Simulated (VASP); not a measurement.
# TiRh: single point with PBEsol

Crystal: TiRh.

```
Ti Rh
1.0
     3.11520    0.00000    0.00000
     0.00000    3.11520    0.00000
     0.00000    0.00000    3.11520
Ti Rh
1 1
Direct
  0.50000 0.50000 0.50000
  0.00000 0.00000 0.00000
```

The cell comes from a database or a generator and needn't be the stable form of this composition.

```json
{
  "Program": "VASP 6.6.1",
  "Task": "single point",
  "Functional": "PBEsol",
  "Potentials or basis": "VASP PAW PBE potentials, release 64 (Ti_sv, Rh_pv)",
  "Cutoff": "520 eV",
  "k mesh": "10 × 10 × 10",
  "Occupations": "methfessel-paxton, width 0.1 eV",
  "Spin": "no spin polarisation",
  "Dipole correction": "no",
  "Further INCAR settings": "ALGO = Normal; EDIFF = 1e-07; NBANDS = 20"
}
```

```yaml
Pressure: -8.2 GPa
Band_gap_on_the_k_mesh: none (metal or under the smearing width)
```

Levels at points of the mesh, in eV from the Fermi level:
```tsv
k point	band 9	band 10	band 11	band 12	band 13	band 14	band 15	band 16	band 17	band 18
(0.00, 0.00, 0.00)	-5.16	-5.16	-2.34	-2.34	-2.34	0.74	0.74	2.39	2.39	2.39
(0.50, 0.00, 0.00)	-3.90	-3.60	-2.63	-2.63	-1.69	-1.15	0.24	0.24	0.47	1.44
(0.50, 0.50, 0.00)	-5.06	-3.62	-3.62	-0.84	-0.09	0.63	0.63	1.13	2.27	2.64
(0.50, 0.50, 0.50)	-4.02	-4.02	-1.84	-1.84	-1.84	-0.78	-0.78	2.34	2.34	7.97
```

It took 28 s on 1 thread of AMD EPYC 7R13 Processor (Zen 3), on a shared host, peak memory 0.13 GiB.

Caveat: the PAW data sets were made with another functional, which shifts forces and pressure a little.
